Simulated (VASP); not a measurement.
# Al16BN15 (a cell with a defect) in VASP: further runs

The runs below take Al16BN15 (a cell with a defect) through single point, relaxation of the atoms, with PBE, HSE06.

Program: VASP 6.6.1. These are calculated values, not measurements. Logs are shortened: lines on timing, memory, paths and dates and some standing lists are left out, and cuts for length are marked.

## 1. The cell of the first run

The cell holds a defect, 32 atoms: a = 6.260 Å, b = 6.260 Å, c = 10.035 Å, α = 90.00°, β = 90.00°, γ = 120.00°.

## 2. Single point, PBE

INCAR reads:

```
SYSTEM = Al16BN15
PREC     = Accurate       ! precision mode
ENCUT    = 520            ! plane-wave cutoff, eV
EDIFF    = 1E-6           ! SCF threshold, eV
ISMEAR   = 0              ! smearing method
SIGMA    = 0.01           ! smearing width, eV
LREAL    = Auto         
LASPH    = .True.         ! aspherical terms in the spheres
NELM     = 120            ! most SCF steps
ALGO     = Normal         ! electronic algorithm
ISIF     = 2              ! what is computed and relaxed
LWAVE    = .False.        ! write WAVECAR
LCHARG   = .False.        ! write CHGCAR
GGA      = PE             ! functional
NBANDS   = 85             ! bands
NELECT   = 128.0        
GGA_COMPAT= .False.      
ISYM     = -1
```

KPOINTS reads:

```
explicit points
1
Reciprocal
  0.25000000   0.25000000   0.25000000 1
```

POSCAR reads:

```
Al16BN15
1.0
    6.2595139092      0.0000000618      0.0000000000
   -3.1297570081      5.4208980298      0.0000000000
    0.0000000000      0.0000000000     10.0348065900
Al N B
16 15 1
Direct
    0.3352000477      0.1657072117      0.2532892101
    0.1668961786      0.3339913431      0.4972875322
    0.3328138551      0.1679565152      0.7520796772
    0.1665666966      0.3343157339      1.0041554322
    0.3354027946      0.6714137999      0.2524966570
    0.1687465542      0.8357979548      0.5024839916
    0.3325993240      0.6669430718      0.7524531019
    0.1629649366      0.8326903091      0.9962719337
    0.8294437756      0.1655733632      0.2524210214
    0.6652500906      0.3322557590      0.5024571507
    0.8339497258      0.1683853055      0.7525290842
    0.6679911318      0.3378930845      0.9962820629
    0.8329796230      0.6678772215      0.2544724414
    0.6634366571      0.8375080317      0.5022762004
    0.8326510216      0.6682710728      0.7272801017
    0.6674884003      0.8333871594      0.9965106508
    0.3330320333      0.1680958374      0.4416246716
    0.1679348805      0.3330203199      0.1924750480
    0.3299963058      0.1705464981      0.9405110507
    0.1674247414      0.3332332478      0.6903879111
    0.3326048318      0.6718325414      0.4408111708
    0.1717741764      0.8349271642      0.1828967523
    0.3294916112      0.6645984814      0.9408972591
    0.1789022512      0.8389176740      0.6977311465
    0.8290621860      0.1682914537      0.4407185593
    0.6659664604      0.3293518216      0.1828948945
    0.8361448874      0.1714661588      0.9410178293
    0.6618822685      0.3219303859      0.6977834386
    0.6657822647      0.8349479910      0.1831587275
    0.8313486418      0.6694670956      0.9321674057
    0.6613948675      0.8397237969      0.6973937347
    0.8312953900      0.6697541407      0.4485146955
```

Potentials or basis: VASP PAW PBE potentials, release 64 (Al, N, B).

Run with:

```sh
cat potpaw_PBE.64/Al/POTCAR potpaw_PBE.64/N/POTCAR potpaw_PBE.64/B/POTCAR > POTCAR
mpirun -np 1 vasp_std > vasp.out
```

OUTCAR:

```text
SYSTEM = Al16BN15
   PREC = Accurate
   ENCUT = 520
   EDIFF = 1E-6
   ISMEAR = 0
   LREAL = Auto
   LASPH = .True.
   NELM = 120
   ISIF = 2
   GGA = PE
   NELECT = 128.0
   ISYM = -1

 ion  position               nearest neighbor table
   1  0.335  0.166  0.253-  17 1.89  18 1.91  26 1.93  22 1.93   2 3.05   6 3.07  10 3.07   9 3.09
                             5 3.09   4 3.10  13 3.13  13 3.13  12 3.15   8 3.15   5 3.16   9 3.17
   2  0.167  0.334  0.497-  17 1.88  21 1.92  25 1.92  20 1.94   1 3.05   5 3.06   9 3.06   6 3.12
                            10 3.13   3 3.13  14 3.13  14 3.13   7 3.13  11 3.13  10 3.14   6 3.14
   3  0.333  0.168  0.752-  28 1.87  24 1.87  19 1.89  20 1.90  12 3.05   8 3.05   6 3.08  10 3.09
                             4 3.11  11 3.12   7 3.12   2 3.13   7 3.14  11 3.14  15 3.14  15 3.14
   4  0.167  0.334  0.004-  19 1.89  18 1.89  23 1.90  27 1.90   9 3.09   5 3.09   1 3.10  11 3.10
                             7 3.10   3 3.11  12 3.13   8 3.13  16 3.13  16 3.13   8 3.13  12 3.13
   5  0.335  0.671  0.252-  21 1.89  22 1.91  29 1.92  18 1.93   2 3.06  14 3.07   6 3.08   4 3.09
                             9 3.09   1 3.09  13 3.13  13 3.13  16 3.14   8 3.14   1 3.16   9 3.17
   6  0.169  0.836  0.502-  21 1.88  17 1.90  32 1.91  24 1.96  15 2.90   1 3.07  13 3.08   5 3.08
                             3 3.08   7 3.09  14 3.09  10 3.11   2 3.12   2 3.14  10 3.15  14 3.17
   7  0.333  0.667  0.752-  24 1.85  31 1.87  23 1.89  20 1.91   8 3.05  16 3.05  14 3.09   6 3.09
                             4 3.10  11 3.12   3 3.12   2 3.13   3 3.14  15 3.14  11 3.14  15 3.14
   8  0.163  0.833  0.996-  22 1.87  23 1.90  30 1.91  19 1.92   7 3.05   3 3.05  12 3.10  16 3.10
                             4 3.13   4 3.13   5 3.14   1 3.15  13 3.15  16 3.16  12 3.16  15 3.24
   9  0.829  0.166  0.252-  25 1.89  26 1.91  29 1.92  18 1.93   2 3.06  14 3.07  10 3.08   4 3.09
                             5 3.09   1 3.09  13 3.13  13 3.13  16 3.14  12 3.14   1 3.17   5 3.17
  10  0.665  0.332  0.502-  25 1.88  17 1.90  32 1.91  28 1.96  15 2.90   1 3.07  13 3.08   9 3.08
                             3 3.09  11 3.09  14 3.09   6 3.11   2 3.13   2 3.14   6 3.15  14 3.17
  11  0.834  0.168  0.753-  28 1.85  31 1.87  27 1.89  20 1.91  12 3.05  16 3.05  14 3.09  10 3.09
                             4 3.10   7 3.12   3 3.12   2 3.13   3 3.14  15 3.14   7 3.14  15 3.14
  12  0.668  0.338  0.996-  26 1.87  27 1.90  30 1.91  19 1.92  11 3.05   3 3.05   8 3.10  16 3.10
                             4 3.13   4 3.13   9 3.14   1 3.15  13 3.15  16 3.16   8 3.16  15 3.24
  13  0.833  0.668  0.254-  32 1.95  29 1.95  26 1.97  22 1.97  10 3.08   6 3.08  14 3.09   5 3.13
                             9 3.13   1 3.13   1 3.13   9 3.13   5 3.13  12 3.15   8 3.15  16 3.15
  14  0.663  0.838  0.502-  21 1.90  25 1.90  32 1.90  31 1.96  15 2.91   5 3.07   9 3.07   7 3.09
                            11 3.09   6 3.09  10 3.09  13 3.09   2 3.13   2 3.13  10 3.17   6 3.17
  15  0.833  0.668  0.727-  31 1.88  24 1.90  28 1.90  30 2.06  10 2.90   6 2.90  14 2.91   7 3.14
                            11 3.14   3 3.14   3 3.14  11 3.14   7 3.14   8 3.24  12 3.24  16 3.24
  16  0.667  0.833  0.997-  29 1.87  30 1.89  23 1.92  27 1.92  11 3.05   7 3.05  12 3.10   8 3.10
                             4 3.13   4 3.13   9 3.14   5 3.14  13 3.15   8 3.16  12 3.16  15 3.24
  17  0.333  0.168  0.442-   2 1.88   1 1.89  10 1.90   6 1.90
  18  0.168  0.333  0.192-   4 1.89   1 1.91   5 1.93   9 1.93
  19  0.330  0.171  0.941-   4 1.89   3 1.89   8 1.92  12 1.92
  20  0.167  0.333  0.690-   3 1.90  11 1.91   7 1.91   2 1.94
  21  0.333  0.672  0.441-   6 1.88   5 1.89  14 1.90   2 1.92
  22  0.172  0.835  0.183-   8 1.87   5 1.91   1 1.93  13 1.97
[... 8 lines left out ...]
  31  0.661  0.840  0.697-  11 1.87   7 1.87  15 1.88  14 1.96
  32  0.831  0.670  0.449-  14 1.90   6 1.91  10 1.91  13 1.95

IMPORTANT INFORMATION: All symmetrisations will be switched off!
NOSYMM: (Re-)initialisation of all symmetry stuff for point group C_1.

----------------------------------------------------------------------------------------

                                     Primitive cell

  volume of cell :     340.5029

  direct lattice vectors                    reciprocal lattice vectors
     6.259513909  0.000000062  0.000000000     0.159756813  0.092235641  0.000000000
    -3.129757008  5.420898030  0.000000000    -0.000000002  0.184471279  0.000000000
     0.000000000  0.000000000 10.034806590     0.000000000  0.000000000  0.099653141

  length of vectors
     6.259513909  6.259513909 10.034806590     0.184471279  0.184471279  0.099653141

  position of ions in fractional coordinates (direct lattice)
     0.335200048  0.165707212  0.253289210
     0.166896179  0.333991343  0.497287532
     0.332813855  0.167956515  0.752079677
     0.166566697  0.334315734  0.004155432
     0.335402795  0.671413800  0.252496657
     0.168746554  0.835797955  0.502483992
[... 24 lines left out ...]
     0.661394868  0.839723797  0.697393735
     0.831295390  0.669754141  0.448514696

  ion indices of the primitive-cell ions
   primitive index   ion index
                 1           1
                 2           2
                 3           3
                 4           4
                 5           5
                 6           6
[... 24 lines left out ...]
                31          31
                32          32

----------------------------------------------------------------------------------------

 KPOINTS: explicit points

Read explicit list of k-points.

 Found      1 k-points:

 Following reciprocal coordinates:
            Coordinates               Weight
  0.250000  0.250000  0.250000      1.000000
   k-points           NKPTS =      1   k-points in BZ     NKDIM =      1   number of bands    NBANDS=     85
   number of dos      NEDOS =    301   number of ions     NIONS =     32
   total plane-waves  NPLWV = 184320
   dimension x,y,z NGX =    48 NGY =   48 NGZ =   80
   dimension x,y,z NGXF=    96 NGYF=   96 NGZF=  160
   ions per type =              16  15   1
   NGX,Y,Z   is equivalent  to a cutoff of  12.75, 12.75, 13.25 a.u.
   NGXF,Y,Z  is equivalent  to a cutoff of  25.50, 25.50, 26.51 a.u.
 SYSTEM =  Al16BN15
   PREC   = accura    normal or accurate (medium, high low for compatibility)
   ISTART =      0    job   : 0-new  1-cont  2-samecut
   ICHARG =      2    charge: 1-file 2-atom 10-const
   ISPIN  =      1    spin polarized calculation?
   LNONCOLLINEAR =      F non collinear calculations
   LSORBIT =      F    spin-orbit coupling
   LASPH  =      T    aspherical Exc in radial PAW
   ENCUT  =  520.0 eV  38.22 Ry    6.18 a.u.  11.64 11.64 18.66*2*pi/ulx,y,z
   NELM   =    120;   NELMIN=  2; NELMDL= -5     # of ELM steps
   EDIFF  = 0.1E-05   stopping-criterion for ELM
   LREAL  =      T    real-space projection
   EDIFFG = 0.1E-04   stopping-criterion for IOM
   NSW    =      0    number of steps for IOM
   IBRION =     -1    ionic relax: 0-MD 1-quasi-New 2-CG
   NFREE  =      0    steps in history (QN), initial steepest desc. (CG)
   ISIF   =      2    stress and relaxation
   ISYM   =     -1    0-nonsym 1-usesym 2-fastsym
   POTIM  = 0.5000    time-step for ionic-motion
   TEBEG  =    0.0;   TEEND  =   0.0 temperature during run
   PSTRESS=    0.0 pullay stress
   NELECT =     128.0000    total number of electrons
   NUPDOWN=      -1.0000    fix difference up-down
   EMIN   =  10.00;   EMAX   =-10.00  energy-range for DOS
   EFERMI =   0.00;   METHOD = LEGACY
   ISMEAR =     0;   SIGMA  =   0.01  broadening in eV -4-tet -1-fermi 0-gaus
   EFERMI_NEDOS =   21; number of points for ismear=-14 and -15
   IALGO  =     38    algorithm
   IMIX   =      4    mixing-type and parameters
     AMIX     =   0.40;   BMIX     =  1.00
     AMIX_MAG =   1.60;   BMIX_MAG =  1.00
  volume/ion in A,a.u.               =      10.64        71.81
  Fermi-wavevector in a.u.,A,eV,Ry     =   1.181511  2.232733 18.993310  1.395969
  Thomas-Fermi vector in A             =   2.317783
   LORBIT       =      0    0 simple, 1 ext, 2 COOP (PROOUT), +10 PAW based schemes
   GGA     = PE    functional components
   LHFCALC =     F    Hartree Fock is set to
   AEXX    =    0.0000 exact exchange contribution
   IVDW    =     0    specifies the selected vdW correction
   LEPSILON=     F    determine dielectric tensor
   LRPA    =     F    only Hartree local field effects (RPA)
 non-spin polarized calculation
 Gauss-broadening in eV      SIGMA  =   0.01
  energy-cutoff  :      520.00
  volume of cell :      340.50
 maximum number of plane-waves:      9148
 NGX is ok and might be reduce to    48
   NGX = 23   NGY = 23   NGZ = 37

 number of electron     127.9999992 magnetization

 Free energy of the ion-electron system (eV)
  ---------------------------------------------------
  ext. energy  EPLUGINS =         0.00000000
  ---------------------------------------------------
  free energy    TOTEN  =      -216.91693046 eV

  energy without entropy =     -216.91693046  energy(sigma->0) =     -216.91693046

 E-fermi :   8.0123     XC(G=0): -10.9382

 val. band max:        7.9627537805   @ k =   0.2500   0.2500   0.2500
 cond. band min:      11.1804181584   @ k =   0.2500   0.2500   0.2500
 fundamental gap:      3.2176643779
 Fermi energy:         8.0123489624

 k-point     1 :       0.2500    0.2500    0.2500
  band No.  band energies     occupation
      1      -8.8092      2.00000
      2      -8.2626      2.00000
      3      -8.2181      2.00000
      4      -8.0554      2.00000
      5      -7.7465      2.00000
      6      -7.6283      2.00000
[... 68 lines left out ...]
     75      13.0907      0.00000
     76      13.1038      0.00000
 [bands above 76 left out]

------------------------ aborting loop because EDIFF is reached ----------------------------------------

  FORCE on cell =-STRESS in cart. coord.  units (eV):
  Direction    XX          YY          ZZ          XY          YZ          ZX
  --------------------------------------------------------------------------------------
  -------------------------------------------------------------------------------------
  Total       33.9812254     23.3330655     33.0722976     -9.2156563      0.4534770      0.1349168
  in kB      159.8927464    109.7896819    155.6159448    -43.3626682      2.1337573      0.6348278
  external PRESSURE =     141.7661244 kB  Pullay stress =       0.0000000 kB

 VOLUME and BASIS-vectors are now :
 -----------------------------------------------------------------------------
  energy-cutoff  :      520.00
  volume of cell :      340.50
      direct lattice vectors                 reciprocal lattice vectors
     6.259513909  0.000000062  0.000000000     0.159756813  0.092235641  0.000000000
    -3.129757008  5.420898030  0.000000000    -0.000000002  0.184471279  0.000000000
     0.000000000  0.000000000 10.034806590     0.000000000  0.000000000  0.099653141

 POSITION                                       TOTAL-FORCE (eV/Angst)
 -----------------------------------------------------------------------------------
      1.57957      0.89828      2.54171         0.005946     -0.002367     -0.000005
     -0.00062      1.81053      4.99018         0.001197      0.000099      0.007153
      1.55759      0.91048      7.54697         0.003918      0.000960      0.002086
     -0.00370      1.81229      0.04170         0.000370     -0.000138     -0.000516
     -0.00190      3.63967      2.53376         0.002380      0.005488      0.003007
     -1.55957      4.53078      5.04233         0.010088      0.004396      0.001554
[... 24 lines left out ...]
      1.51188      4.55206      6.99821         0.000412     -0.001501     -0.005552
      3.10734      3.63067      4.50076        -0.002027     -0.000064      0.002589
 -----------------------------------------------------------------------------------
    total drift:                               -0.009440      0.010401      0.008669

  FREE ENERGIE OF THE ION-ELECTRON SYSTEM (eV)
  ---------------------------------------------------
  free  energy   TOTEN  =      -216.9169304612 eV

  energy  without entropy=     -216.9169304612  energy(sigma->0) =     -216.91693046
```

It took 98 s on 1 thread of AMD EPYC 7R13 (Zen 3), shared host; peak memory 0.39 GiB.

Results:

- Free energy: -216.9169 eV
- Largest force: 0.016 eV/Å

Forces in eV/Å, atoms in the order of the input:
```
Al   0.006 -0.002  0.000
Al   0.001  0.000  0.007
Al   0.004  0.001  0.002
Al   0.000  0.000 -0.001
Al   0.002  0.005  0.003
Al   0.010  0.004  0.002
Al  -0.001  0.003 -0.001
Al  -0.007  0.001  0.002
Al   0.000 -0.004  0.002
Al   0.001 -0.014  0.005
Al  -0.005  0.001  0.001
Al  -0.004  0.007  0.001
Al   0.004  0.000 -0.010
Al  -0.010  0.007  0.010
Al   0.000 -0.001 -0.003
Al   0.006  0.001 -0.005
N    0.003 -0.002  0.005
N   -0.001  0.000 -0.003
N   -0.002  0.001 -0.002
N    0.000  0.001 -0.001
N   -0.003  0.003  0.003
N   -0.003 -0.001  0.000
N    0.002 -0.005 -0.004
N   -0.002 -0.003 -0.006
N   -0.005 -0.001  0.004
N    0.000 -0.001  0.001
N    0.004 -0.001 -0.003
N   -0.001  0.003 -0.007
N    0.002 -0.002  0.002
N    0.000 -0.002  0.000
N    0.000 -0.002 -0.006
B   -0.002  0.000  0.003
```

Caveat: the cell carries a net charge on a neutralising background, which shifts energy and pressure; the cell is charged against a uniform background, so pressure and absolute levels hang on convention.

(Continued in part 2 of 3.)
